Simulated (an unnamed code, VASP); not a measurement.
# Cross-check of Zn3N2 (Ia-3) between VASP and the unnamed code, part 2 of 2

One calculation is typed for both programs; each brings its own data sets. How far apart do they land? Of the first pair: The structure shown is the start of the unnamed-code relaxation below; VASP solves that cell, so the two are compared at the walk's first step.

VASP 6.6.1 and the unnamed code.

So far: The structure; the unnamed code: relaxation, PBEsol.

## 3. VASP: single point, PBEsol, start cell, pair 1

Level of this step: PBEsol; plane waves and PAW (Zn, N) (VASP).

The same cell, functional, mesh and smearing now go to VASP, with its own data sets.

Lines of VASP's logs that name or quote its potential files are left out.

Contents of INCAR:

```
SYSTEM = Zn3N2
PREC = Accurate
ENCUT = 520
EDIFF = 1E-06
NELM = 120
ISMEAR = -1
SIGMA = 0.05
LREAL = Auto
ALGO = Normal
GGA = PS
NBANDS = 216
LORBIT = 11
LWAVE = .FALSE.
LCHARG = .FALSE.
ISIF = 2
LASPH = .TRUE.
GGA_COMPAT = .FALSE.
KPAR = 4
```

Contents of POSCAR:

```
Zn3N2
1.0
   -4.8657040000      4.8657040000      4.8657040000
    4.8657040000     -4.8657040000      4.8657040000
    4.8657040000      4.8657040000     -4.8657040000
Zn N
24 16
Direct
    0.2763928920      0.0240941496      0.0481893268
    0.7477012576      0.2236071080      0.2717964348
    0.0240951772      0.4759058504      0.7522987424
    0.4759048228      0.2282035652      0.4518106732
    0.4518106732      0.4759048228      0.2282035652
    0.0240941496      0.0481893268      0.2763928920
    0.2717964348      0.7477012576      0.2236071080
    0.4759058504      0.7522987424      0.0240951772
    0.7522987424      0.0240951772      0.4759058504
    0.2236071080      0.2717964348      0.7477012576
    0.0481893268      0.2763928920      0.0240941496
    0.2282035652      0.4518106732      0.4759048228
    0.5240941496      0.2477012576      0.9759048228
    0.7282035652      0.2522987424      0.7763928920
    0.9759058504      0.9518106732      0.7236071080
    0.5481893268      0.5240951772      0.7717964348
    0.5240951772      0.7717964348      0.5481893268
    0.9759048228      0.5240941496      0.2477012576
    0.2522987424      0.7763928920      0.7282035652
    0.7236071080      0.9759058504      0.9518106732
    0.2477012576      0.9759048228      0.5240941496
    0.7763928920      0.7282035652      0.2522987424
    0.9518106732      0.7236071080      0.9759058504
    0.7717964348      0.5481893268      0.5240951772
    0.7291215208      0.4791215208      0.2500000000
    0.7500000000      0.7708784792      0.0208784792
    0.0208784792      0.7500000000      0.7708784792
    0.2500000000      0.7291215208      0.4791215208
    0.4791215208      0.2500000000      0.7291215208
    0.7708784792      0.0208784792      0.7500000000
    0.2708784792      0.5208784792      0.7500000000
    0.2500000000      0.2291215208      0.9791215208
    0.9791215208      0.2500000000      0.2291215208
    0.7500000000      0.2708784792      0.5208784792
    0.5208784792      0.7500000000      0.2708784792
    0.2291215208      0.9791215208      0.2500000000
    0.5000000000      0.0000000000      0.0000000000
    0.0000000000      0.0000000000      0.5000000000
    0.0000000000      0.5000000000      0.0000000000
    0.5000000000      0.5000000000      0.5000000000
```

Contents of KPOINTS:

```
Automatic mesh
0
Gamma
6 6 6
0 0 0
```

PAW data sets: Zn and N (PBE family, release 64).

On the command line:

```sh
mpirun -np 4 vasp_std
```

Numbers of over 12 decimals in the logs are rounded to 6 here.

Log:

```text
[banner, memory and clock lines left out]
running    4 mpi-ranks, on    1 nodes
[...]
|                                                                             |
|               ----> ADVICE to this user running VASP <----                  |
|                                                                             |
|     You enforced a specific xc type in the INCAR file but a different       |
|     [... a line on the potential file left out ...]
|     I HOPE YOU KNOW WHAT YOU ARE DOING!                                     |
|                                                                             |

 LDA part: xc-table for (Slater+PW92), standard interpolation
 POSCAR, INCAR and KPOINTS ok, starting setup
[...]
entering main loop
       N       E                     dE             d eps       ncg     rms          rms(c)
DAV:   1     0.461151373322E+04    0.46115E+04   -0.15713E+05  7784   0.259E+03
DAV:   2     0.852665209763E+03   -0.37588E+04   -0.36180E+04  7776   0.691E+02
DAV:   3    -0.605989390978E+02   -0.91326E+03   -0.85589E+03  7880   0.259E+02
DAV:   4    -0.197829206338E+03   -0.13723E+03   -0.13368E+03  8776   0.987E+01
[...]
DAV:  18    -0.173903897672E+03    0.11303E-04   -0.33512E-05  8936   0.306E-02    0.553E-03
DAV:  19    -0.173903898380E+03   -0.70737E-06   -0.11843E-05  7904   0.772E-03    0.265E-03
DAV:  20    -0.173903898412E+03   -0.32160E-07   -0.30910E-07  4336   0.455E-03
   1 F= -.17390390E+03 E0= -.17390267E+03  d E =-.246241E-02
```

Hardware: 4 MPI ranks of Intel Xeon 6975P-C (Granite Rapids), shared host.

OUTCAR, selected parts (step 3):

```text
  Total       -3.7372121     -3.7372121     -3.7372121      0.0000000      0.0000000      0.0000000
  in kB      -12.9945511    -12.9945511    -12.9945511      0.0000000      0.0000000      0.0000000
  external PRESSURE =     -12.9945511 kB  Pullay stress =       0.0000000 kB

 POSITION                                       TOTAL-FORCE (eV/Angst)
 -----------------------------------------------------------------------------------
     -0.99314      1.46209      1.22761         0.013626      0.003464      0.031655
     -1.22761      3.87257      3.40362        -0.031655      0.013626     -0.003464
      5.85884      1.46209     -1.22761        -0.013626      0.003464     -0.031655
      0.99314      3.40362      1.22761        -0.013626     -0.003464      0.031655
      1.22761      0.99314      3.40362         0.031655     -0.013626     -0.003464
      1.46209      1.22761     -0.99314         0.003464      0.031655      0.013626
      3.40362     -1.22761      3.87257        -0.003464     -0.031655      0.013626
      1.46209     -1.22761      5.85884         0.003464     -0.031655     -0.013626
     -1.22761      5.85884      1.46209        -0.031655     -0.013626      0.003464
      3.87257      3.40362     -1.22761         0.013626     -0.003464     -0.031655
      1.22761     -0.99314      1.46209         0.031655      0.013626      0.003464
      3.40362      1.22761      0.99314        -0.003464      0.031655     -0.013626
      3.40362      6.09331     -0.99314        -0.003464      0.031655      0.013626
      1.46209      6.09331      0.99314         0.003464      0.031655     -0.013626
[...]
-----------------------------------------------------------------------------------
    total drift:                                0.000000      0.000000      0.000000

  FREE ENERGIE OF THE ION-ELECTRON SYSTEM (eV)
  ---------------------------------------------------
  free  energy   TOTEN  =      -173.9038984120 eV

  energy  without entropy=     -173.9014360029  energy(sigma->0) =     -173.90266721

[... 2 further parts left out ...]
[key lines of the parts left out:]
E-fermi :   3.0600
```

The run ends at a pressure of -1.30 GPa, with forces up to 0.035 eV/Å.

## 4. Side by side

Known differences besides the potentials themselves: the cutoff is 420 eV in the unnamed code and 520 eV in VASP (PREC = Accurate, projectors in real space); the unnamed code makes its cores anew for this functional, VASP keeps those of its PBE data sets. Total energies have different zeros and are not compared.

The largest component of a force difference here is 7 meV/Å.

## 5. The unnamed code: relaxation, PBEsol

This run makes the geometry at which the two programs are then compared. The cell compared in this pair holds 454.85 Å³, against 460.78 Å³ for the pair before.

The structure compared here is the end of the unnamed-code relaxation.

This is the run of step 2 again, met here at its other cell.

## 6. VASP: single point, PBEsol, relaxed cell, pair 2

The same cell, functional, mesh and smearing now go to VASP, with its own data sets.

INCAR: that of step 3 with these lines changed.

```diff
@@ -2,3 +2,3 @@
 PREC = Accurate
-ENCUT = 520
+ENCUT = 600
 EDIFF = 1E-06
```

Contents of POSCAR:

```
Zn3N2
1.0
   -4.8447383574      4.8447383574      4.8447383574
    4.8447383574     -4.8447383574      4.8447383574
    4.8447383574      4.8447383574     -4.8447383574
Zn N
24 16
Direct
    0.2771874841      0.0259437090      0.0486891755
    0.7487562249      0.2228125159      0.2715016914
    0.0227454665      0.4740562910      0.7512437751
    0.4772545335      0.2284983086      0.4513108245
    0.4513108245      0.4772545335      0.2284983086
    0.0259437090      0.0486891755      0.2771874841
    0.2715016914      0.7487562249      0.2228125159
    0.4740562910      0.7512437751      0.0227454665
    0.7512437751      0.0227454665      0.4740562910
    0.2228125159      0.2715016914      0.7487562249
    0.0486891755      0.2771874841      0.0259437090
    0.2284983086      0.4513108245      0.4772545335
    0.5259437090      0.2487562249      0.9772545335
    0.7284983086      0.2512437751      0.7771874841
    0.9740562910      0.9513108245      0.7228125159
    0.5486891755      0.5227454665      0.7715016914
    0.5227454665      0.7715016914      0.5486891755
    0.9772545335      0.5259437090      0.2487562249
    0.2512437751      0.7771874841      0.7284983086
    0.7228125159      0.9740562910      0.9513108245
    0.2487562249      0.9772545335      0.5259437090
    0.7771874841      0.7284983086      0.2512437751
    0.9513108245      0.7228125159      0.9740562910
    0.7715016914      0.5486891755      0.5227454665
    0.7299978338      0.4799978338      0.2500000000
    0.7500000000      0.7700021662      0.0200021662
    0.0200021662      0.7500000000      0.7700021662
    0.2500000000      0.7299978338      0.4799978338
    0.4799978338      0.2500000000      0.7299978338
    0.7700021662      0.0200021662      0.7500000000
    0.2700021662      0.5200021662      0.7500000000
    0.2500000000      0.2299978338      0.9799978338
    0.9799978338      0.2500000000      0.2299978338
    0.7500000000      0.2700021662      0.5200021662
    0.5200021662      0.7500000000      0.2700021662
    0.2299978338      0.9799978338      0.2500000000
    0.5000000000      0.0000000000      0.0000000000
    0.0000000000      0.0000000000      0.5000000000
    0.0000000000      0.5000000000      0.0000000000
    0.5000000000      0.5000000000      0.5000000000
```

KPOINTS is that of step 3.

On the command line:

```sh
mpirun -np 4 vasp_std
```

Log:

```text
[banner, memory and clock lines left out]
running    4 mpi-ranks, on    1 nodes
[...]
[... a notice as in an earlier step ...]

 LDA part: xc-table for (Slater+PW92), standard interpolation
 POSCAR, INCAR and KPOINTS ok, starting setup
[...]
entering main loop
       N       E                     dE             d eps       ncg     rms          rms(c)
DAV:   1     0.500759874093E+04    0.50076E+04   -0.17046E+05  7776   0.286E+03
DAV:   2     0.965181433262E+03   -0.40424E+04   -0.38959E+04  7776   0.762E+02
DAV:   3    -0.405986732772E+02   -0.10058E+04   -0.94151E+03  7856   0.282E+02
DAV:   4    -0.196527067082E+03   -0.15593E+03   -0.15178E+03  8720   0.108E+02
[...]
DAV:  17    -0.173938774850E+03   -0.69639E-05   -0.19401E-05  9456   0.273E-02    0.167E-02
DAV:  18    -0.173938767807E+03    0.70425E-05   -0.13837E-05  7424   0.207E-02    0.705E-03
DAV:  19    -0.173938767680E+03    0.12704E-06   -0.75316E-06  7344   0.703E-03
   1 F= -.17393877E+03 E0= -.17393755E+03  d E =-.244314E-02
```

OUTCAR, selected parts (step 6):

```text
  Total        1.5208938      1.5208938      1.5208938      0.0000000      0.0000000     -0.0000000
  in kB        5.3572080      5.3572080      5.3572080      0.0000000      0.0000000     -0.0000000
  external PRESSURE =       5.3572080 kB  Pullay stress =       0.0000000 kB

 POSITION                                       TOTAL-FORCE (eV/Angst)
 -----------------------------------------------------------------------------------
     -0.98132      1.45310      1.23271         0.002221      0.001022      0.005287
     -1.23271      3.86341      3.39164        -0.005287      0.002221     -0.001022
      5.82606      1.45310     -1.23271        -0.002221      0.001022     -0.005287
      0.98132      3.39164      1.23271        -0.002221     -0.001022      0.005287
      1.23271      0.98132      3.39164         0.005287     -0.002221     -0.001022
      1.45310      1.23271     -0.98132         0.001022      0.005287      0.002221
      3.39164     -1.23271      3.86341        -0.001022     -0.005287      0.002221
      1.45310     -1.23271      5.82606         0.001022     -0.005287     -0.002221
     -1.23271      5.82606      1.45310        -0.005287     -0.002221      0.001022
      3.86341      3.39164     -1.23271         0.002221     -0.001022     -0.005287
      1.23271     -0.98132      1.45310         0.005287      0.002221      0.001022
      3.39164      1.23271      0.98132        -0.001022      0.005287     -0.002221
      3.39164      6.07744     -0.98132        -0.001022      0.005287      0.002221
      1.45310      6.07744      0.98132         0.001022      0.005287     -0.002221
[...]
-----------------------------------------------------------------------------------
    total drift:                               -0.000000     -0.000000      0.000000

  FREE ENERGIE OF THE ION-ELECTRON SYSTEM (eV)
  ---------------------------------------------------
  free  energy   TOTEN  =      -173.9387676803 eV

  energy  without entropy=     -173.9363245453  energy(sigma->0) =     -173.93754611

[... 2 further parts left out ...]
[key lines of the parts left out:]
E-fermi :   3.1750
```

The run ends at a pressure of 0.54 GPa, with forces up to 0.0065 eV/Å.

## 7. Comparison

What differs besides the data sets and the points named for the pairs above, as far as they apply: the cutoff is 420 eV in the unnamed code and 600 eV in VASP (PREC = Accurate, projectors in real space); the unnamed code's pressure holds a Pulay correction, VASP's none. Total energies have different zeros and are not compared.

The two programs side by side:

```tsv
quantity	unnamed code	VASP	difference
pressure (GPa)	-0.03	0.54	-0.56
```

The largest component of a force difference here is 7 meV/Å.

## 8. Results

- r.m.s. force difference (single point, PBEsol, start cell, pair 1): 3.2 meV/Å
- difference in pressure (single point, PBEsol, relaxed cell, pair 2): -0.56 GPa

The difference in pressure is -0.56 GPa (single point, PBEsol, relaxed cell, pair 2), within the 1 GPa picked in this series as the mark of a large difference. Such differences can come from data sets, numerical settings and the points named under the comparisons, not from the functional's error against experiment.

[Lines on the potential files, build, host, timing and source positions are cut from VASP's logs without a mark.]

[Logs are printed without paths, hosts, clocks, repeated set-up lines and the standing remarks that a program may print on its own settings, such as how far it seeks lower states.]

[Hosts, paths, dates, database ids (printed as entryN), source tags and the programs' standing remarks are cut or masked in the printed files.]

[VASP runs that did not converge can be left out without a line of their own.]
